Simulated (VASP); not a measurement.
# TiTeS (P3m1) in VASP: notebook

Runs on TiTeS. Level: r2SCAN. Tasks: single point.

Program: VASP 6.6.1. These are calculated values, not measurements. Logs are shortened: lines on timing, memory, paths and dates and some standing lists are left out, and cuts for length are marked.

## 1. The cell of the first run

Symmetry: P3m1, No. 156, trigonal system. Conventional cell: a = 3.542 Å, b = 3.542 Å, c = 6.415 Å, α = 90.00°, β = 90.00°, γ = 120.00°. Within 3.1 Å of Ti (site symmetry 3m) lie 3 S at 2.37 Å and 3 Te at 2.75 Å. Te (site symmetry 3m) has 3 Ti at 2.75 Å and 6 Te at 3.54 Å and 3 S at 3.66 Å within 3.7 Å. S (site symmetry 3m) has 3 Ti at 2.37 Å within 3.1 Å.

## 2. Single point, r2SCAN

File POSCAR:

```
TiTeS
1.0
    3.5424129105      0.0000000000      0.0000000000
   -1.7712069468      3.0678201526      0.0000000000
    0.0000000000      0.0000000000      6.4149614764
Ti Te S
1 1 1
Direct
    0.3333333333      0.6666666667      0.0332650000
    0.0000000000      0.0000000000      0.7470100000
    0.6666666667      0.3333333333      0.2197240000
```

File INCAR.step1:

```
SYSTEM = TiTeS
PREC     = Accurate       ! precision mode
ENCUT    = 550            ! plane-wave cutoff, eV
ISMEAR   = -1             ! smearing method
SIGMA    = 0.05           ! smearing width, eV
LREAL    = .False.        ! projectors in reciprocal space
LASPH    = .True.         ! aspherical terms in the spheres
NELM     = 120            ! most SCF steps
NBANDS   = 19             ! bands
GGA      = PE             ! functional
ALGO     = Normal         ! electronic algorithm
EDIFF    = 1E-5           ! SCF threshold, eV
LWAVE    = .True.         ! write WAVECAR
LCHARG   = .False.        ! write CHGCAR
GGA_COMPAT= .False.
```

File INCAR.step2:

```
SYSTEM = TiTeS
PREC     = Accurate       ! precision mode
ENCUT    = 550            ! plane-wave cutoff, eV
EDIFF    = 1E-6           ! SCF threshold, eV
ISMEAR   = -1             ! smearing method
SIGMA    = 0.05           ! smearing width, eV
LREAL    = .False.        ! projectors in reciprocal space
LASPH    = .True.         ! aspherical terms in the spheres
NELM     = 120            ! most SCF steps
ALGO     = Normal         ! electronic algorithm
ISIF     = 2              ! what is computed and relaxed
LWAVE    = .False.        ! write WAVECAR
LCHARG   = .False.        ! write CHGCAR
METAGGA  = R2SCAN         ! meta-GGA
LMIXTAU  = .True.       
NBANDS   = 19             ! bands
ISTART   = 1            
GGA_COMPAT= .False.
```

File KPOINTS:

```
Automatic mesh
0
Gamma
  6 6 4
  0 0 0
```

Potentials or basis: VASP PAW PBE potentials, release 64 (Ti_sv, Te, S).

Started as:

```sh
cat potpaw_PBE.64/Ti_sv/POTCAR potpaw_PBE.64/Te/POTCAR potpaw_PBE.64/S/POTCAR > POTCAR
cp INCAR.step1 INCAR
mpirun -np 1 vasp_std > vasp.out
cp INCAR.step2 INCAR
mpirun -np 1 vasp_std > vasp.out
```

OUTCAR:

```text
SYSTEM = TiTeS
   PREC = Accurate
   ENCUT = 550
   EDIFF = 1E-6
   ISMEAR = -1
   LREAL = .False.
   LASPH = .True.
   NELM = 120
   ISIF = 2
   METAGGA = R2SCAN
   ISTART = 1

 ion  position               nearest neighbor table
   1  0.333  0.667  0.033-   3 2.37   3 2.37   3 2.37   2 2.75   2 2.75   2 2.75
   2  0.000  0.000  0.747-   1 2.75   1 2.75   1 2.75
   3  0.667  0.333  0.220-   1 2.37   1 2.37   1 2.37

  LATTYP: Found a hexagonal cell.
 ALAT       =     3.5424129105
 C/A-ratio  =     1.8109016759

  Lattice vectors:

 A1 = (   3.5424129105,   0.0000000000,   0.0000000000)
 A2 = (  -1.7712069468,   3.0678201526,   0.0000000000)
 A3 = (   0.0000000000,   0.0000000000,   6.4149614764)

Analysis of symmetry for initial positions (statically):
=====================================================================
 Subroutine PRICEL returns:
 Original cell was already a primitive cell.

 Routine SETGRP: Setting up the symmetry group for a
 hexagonal supercell.

 Subroutine GETGRP returns: Found  6 space group operations
 (whereof  6 operations were pure point group operations)
 out of a pool of 24 trial point group operations.

The static configuration has the point symmetry C_3v.

Analysis of symmetry for dynamics (positions and initial velocities):
=====================================================================
 Subroutine PRICEL returns:
 Original cell was already a primitive cell.

 Routine SETGRP: Setting up the symmetry group for a
 hexagonal supercell.

 Subroutine GETGRP returns: Found  6 space group operations
 (whereof  6 operations were pure point group operations)
 out of a pool of 24 trial point group operations.

The dynamic configuration has the point symmetry C_3v.

 Subroutine INISYM returns: Found  6 space group operations
 (whereof  6 operations are pure point group operations),
 and found     1 'primitive' translations

----------------------------------------------------------------------------------------

                                     Primitive cell

  volume of cell :      69.7145

  direct lattice vectors                    reciprocal lattice vectors
     3.542412910  0.000000000  0.000000000     0.282293461  0.162982220  0.000000000
    -1.771206947  3.067820153  0.000000000     0.000000000  0.325964349  0.000000000
     0.000000000  0.000000000  6.414961476     0.000000000  0.000000000  0.155885581

  length of vectors
     3.542412910  3.542413660  6.414961476     0.325964418  0.325964349  0.155885581

  position of ions in fractional coordinates (direct lattice)
     0.333333333  0.666666667  0.033265000
     0.000000000  0.000000000  0.747010000
     0.666666667  0.333333333  0.219724000

  ion indices of the primitive-cell ions
   primitive index   ion index
                 1           1
                 2           2
                 3           3

----------------------------------------------------------------------------------------

 KPOINTS: Automatic mesh

Automatic generation of k-mesh.
 Grid dimensions read from file:
 generate k-points for:    6    6    4

 Generating k-lattice:

  Cartesian coordinates                     Fractional coordinates (reciprocal lattice)
     0.047048910  0.027163703  0.000000000     0.166666667  0.000000000  0.000000000
     0.000000000  0.054327392  0.000000000     0.000000000  0.166666667  0.000000000
     0.000000000  0.000000000  0.038971395     0.000000000  0.000000000  0.250000000

  Length of vectors
     0.054327403  0.054327392  0.038971395

  Shift w.r.t. Gamma in fractional coordinates (k-lattice)
     0.000000000  0.000000000  0.000000000

 Subroutine IBZKPT returns following result:
 ===========================================

 Found     24 irreducible k-points:

 Following reciprocal coordinates:
            Coordinates               Weight
  0.000000  0.000000  0.000000      1.000000
  0.166667  0.000000  0.000000      6.000000
  0.333333 -0.000000  0.000000      6.000000
  0.500000  0.000000  0.000000      3.000000
  0.166667  0.166667  0.000000      6.000000
  0.333333  0.166667  0.000000     12.000000
[... 16 lines left out ...]
  0.333333  0.166667  0.500000     12.000000
  0.333333  0.333333  0.500000      2.000000
   k-points           NKPTS =     24   k-points in BZ     NKDIM =     24   number of bands    NBANDS=     19
   number of dos      NEDOS =    301   number of ions     NIONS =      3
   total plane-waves  NPLWV =  39200
   dimension x,y,z NGX =    28 NGY =   28 NGZ =   50
   dimension x,y,z NGXF=    56 NGYF=   56 NGZF=  100
   ions per type =               1   1   1
   NGX,Y,Z   is equivalent  to a cutoff of  13.14, 13.14, 12.96 a.u.
   NGXF,Y,Z  is equivalent  to a cutoff of  26.28, 26.28, 25.92 a.u.
 SYSTEM =  TiTeS
   PREC   = accura    normal or accurate (medium, high low for compatibility)
   ISTART =      1    job   : 0-new  1-cont  2-samecut
   ICHARG =      0    charge: 1-file 2-atom 10-const
   ISPIN  =      1    spin polarized calculation?
   LNONCOLLINEAR =      F non collinear calculations
   LSORBIT =      F    spin-orbit coupling
   LASPH  =      T    aspherical Exc in radial PAW
   ENCUT  =  550.0 eV  40.42 Ry    6.36 a.u.   6.77  6.77 12.27*2*pi/ulx,y,z
   NELM   =    120;   NELMIN=  2; NELMDL=  0     # of ELM steps
   EDIFF  = 0.1E-05   stopping-criterion for ELM
   LREAL  =      F    real-space projection
   EDIFFG = 0.1E-04   stopping-criterion for IOM
   NSW    =      0    number of steps for IOM
   IBRION =     -1    ionic relax: 0-MD 1-quasi-New 2-CG
   NFREE  =      0    steps in history (QN), initial steepest desc. (CG)
   ISIF   =      2    stress and relaxation
   ISYM   =      2    0-nonsym 1-usesym 2-fastsym
   POTIM  = 0.5000    time-step for ionic-motion
   TEBEG  =    0.0;   TEEND  =   0.0 temperature during run
   PSTRESS=    0.0 pullay stress
   NELECT =      24.0000    total number of electrons
   NUPDOWN=      -1.0000    fix difference up-down
   EMIN   =  10.00;   EMAX   =-10.00  energy-range for DOS
   EFERMI =   0.00;   METHOD = LEGACY
   ISMEAR =    -1;   SIGMA  =   0.05  broadening in eV -4-tet -1-fermi 0-gaus
   EFERMI_NEDOS =   21; number of points for ismear=-14 and -15
   IALGO  =     38    algorithm
   IMIX   =      4    mixing-type and parameters
     AMIX     =   0.40;   BMIX     =  1.00
     AMIX_MAG =   1.60;   BMIX_MAG =  1.00
  volume/ion in A,a.u.               =      23.24       156.82
  Fermi-wavevector in a.u.,A,eV,Ry     =   1.147372  2.168218 17.911556  1.316462
  Thomas-Fermi vector in A             =   2.284052
   LORBIT       =      0    0 simple, 1 ext, 2 COOP (PROOUT), +10 PAW based schemes
   METAGGA = R2SCAN    functional components
   LHFCALC =     F    Hartree Fock is set to
   AEXX    =    0.0000 exact exchange contribution
   IVDW    =     0    specifies the selected vdW correction
   LEPSILON=     F    determine dielectric tensor
   LRPA    =     F    only Hartree local field effects (RPA)
 non-spin polarized calculation
  energy-cutoff  :      550.00
  volume of cell :       69.71
 maximum number of plane-waves:      2064
 NGX is ok and might be reduce to    28
   NGX = 13   NGY = 13   NGZ = 25

 number of electron      23.9999999 magnetization

 Free energy of the ion-electron system (eV)
  ---------------------------------------------------
  ext. energy  EPLUGINS =         0.00000000
  ---------------------------------------------------
  free energy    TOTEN  =       -49.87904069 eV

  energy without entropy =      -49.86799632  energy(sigma->0) =      -49.87351850

 E-fermi :   6.4337     XC(G=0): -10.3003

 val. band max:        6.3773740926   @ k =   0.5000   0.0000   0.5000
 cond. band min:       6.4675264899   @ k =   0.5000   0.0000   0.2500
 fundamental gap:      0.0901523973
 Fermi energy:         6.4336665050

 k-point     1 :       0.0000    0.0000    0.0000
  band No.  band energies     occupation
      1     -53.7718      2.00000
      2     -28.9783      2.00000
      3     -28.9783      2.00000
      4     -28.9577      2.00000
      5      -8.1928      2.00000
      6      -6.1610      2.00000
[... 11 lines left out ...]
     18      11.5992      0.00000
     19      13.6798      0.00000

 k-point     2 :       0.1667    0.0000    0.0000
  band No.  band energies     occupation
      1     -53.7698      2.00000
      2     -29.0031      2.00000
      3     -28.9839      2.00000
      4     -28.9525      2.00000
      5      -7.9409      2.00000
      6      -5.9184      2.00000
[... 11 lines left out ...]
     18      12.6127      0.00000
     19      14.0393      0.00000

 k-point     3 :       0.3333   -0.0000    0.0000
  band No.  band energies     occupation
      1     -53.7658      2.00000
      2     -29.0518      2.00000
      3     -28.9949      2.00000
      4     -28.9422      2.00000
      5      -7.4213      2.00000
      6      -5.2338      2.00000
[... 11 lines left out ...]
     18      12.6332      0.00000
     19      13.1848      0.00000

 k-point     4 :       0.5000    0.0000    0.0000
  band No.  band energies     occupation
      1     -53.7638      2.00000
      2     -29.0760      2.00000
      3     -29.0004      2.00000
      4     -28.9371      2.00000
      5      -7.1605      2.00000
      6      -4.6836      2.00000
[... 11 lines left out ...]
     18      12.2488      0.00000
     19      12.7563      0.00000

 k-point     5 :       0.1667    0.1667    0.0000
  band No.  band energies     occupation
      1     -53.7668      2.00000
      2     -29.0350      2.00000
      3     -28.9969      2.00000
      4     -28.9447      2.00000
      5      -7.5545      2.00000
      6      -5.4436      2.00000
[... 11 lines left out ...]
     18      13.3643      0.00000
     19      14.1213      0.00000
[... 334 lines left out ...]
      2     -29.0760      2.00000
      3     -29.0004      2.00000
      4     -28.9371      2.00000
      5      -7.1585      2.00000
      6      -4.6665      2.00000
[... 11 lines left out ...]
     18      11.3100      0.00000
     19      12.0440      0.00000

 k-point    22 :       0.1667    0.1667    0.5000
  band No.  band energies     occupation
      1     -53.7668      2.00000
      2     -29.0350      2.00000
      3     -28.9969      2.00000
      4     -28.9448      2.00000
      5      -7.5075      2.00000
      6      -5.5464      2.00000
[... 11 lines left out ...]
     18      13.7099      0.00000
     19      14.2835      0.00000

 k-point    23 :       0.3333    0.1667    0.5000
  band No.  band energies     occupation
      1     -53.7638      2.00000
      2     -29.0635      2.00000
      3     -29.0130      2.00000
      4     -28.9371      2.00000
      5      -7.1632      2.00000
      6      -4.7133      2.00000
[... 11 lines left out ...]
     18      12.2245      0.00000
     19      13.2959      0.00000

 k-point    24 :       0.3333    0.3333    0.5000
  band No.  band energies     occupation
      1     -53.7628      2.00000
      2     -29.0512      2.00000
      3     -29.0402      2.00000
      4     -28.9346      2.00000
      5      -7.0531      2.00000
      6      -4.3670      2.00000
[... 11 lines left out ...]
     18      13.0052      0.00000
     19      13.0928      0.00000

------------------------ aborting loop because EDIFF is reached ----------------------------------------

  FORCE on cell =-STRESS in cart. coord.  units (eV):
  Direction    XX          YY          ZZ          XY          YZ          ZX
  --------------------------------------------------------------------------------------
  -------------------------------------------------------------------------------------
  Total        1.9928765      1.9928773      1.9198329     -0.0000003     -0.0000000     -0.0000000
  in kB       45.8002497     45.8002671     44.1215617     -0.0000073     -0.0000000     -0.0000000
  external PRESSURE =      45.2406928 kB  Pullay stress =       0.0000000 kB

 VOLUME and BASIS-vectors are now :
 -----------------------------------------------------------------------------
  energy-cutoff  :      550.00
  volume of cell :       69.71
      direct lattice vectors                 reciprocal lattice vectors
     3.542412910  0.000000000  0.000000000     0.282293461  0.162982220  0.000000000
    -1.771206947  3.067820153  0.000000000     0.000000000  0.325964349  0.000000000
     0.000000000  0.000000000  6.414961476     0.000000000  0.000000000  0.155885581

 POSITION                                       TOTAL-FORCE (eV/Angst)
 -----------------------------------------------------------------------------------
     -0.00000      2.04521      0.21339         0.000000      0.000000     -0.010934
      0.00000      0.00000      4.79204         0.000000      0.000000     -0.562928
      1.77121      1.02261      1.40952        -0.000000      0.000000      0.573861
 -----------------------------------------------------------------------------------
    total drift:                               -0.000001     -0.000002     -0.000359

  FREE ENERGIE OF THE ION-ELECTRON SYSTEM (eV)
  ---------------------------------------------------
  free  energy   TOTEN  =       -49.8790406864 eV

  energy  without entropy=      -49.8679963176  energy(sigma->0) =      -49.87351850
```

It took 2 min on 1 thread of Intel Xeon 8481C, shared host; peak memory 0.22 GiB.

What came out:

* Free energy: -49.8790 eV
* Pressure: 4.5 GPa
* Largest force: 0.574 eV/Å
* Band gap on the k mesh: zero (bands 12 and 13 overlap by 0.24 eV)

Forces in eV/Å, atoms in the order of the input:
```
Ti   0.000  0.000 -0.011
Te   0.000  0.000 -0.563
S    0.000  0.000  0.574
```

Caveat: the cell stands under pressure; the PAW data sets were made with another functional, which shifts forces and pressure a little; spin-orbit coupling is left out, which moves the levels of the heavy elements.

[end of part 1 of 3]

The gap in the log of VASP goes by the Fermi energy; the results here count the filled bands.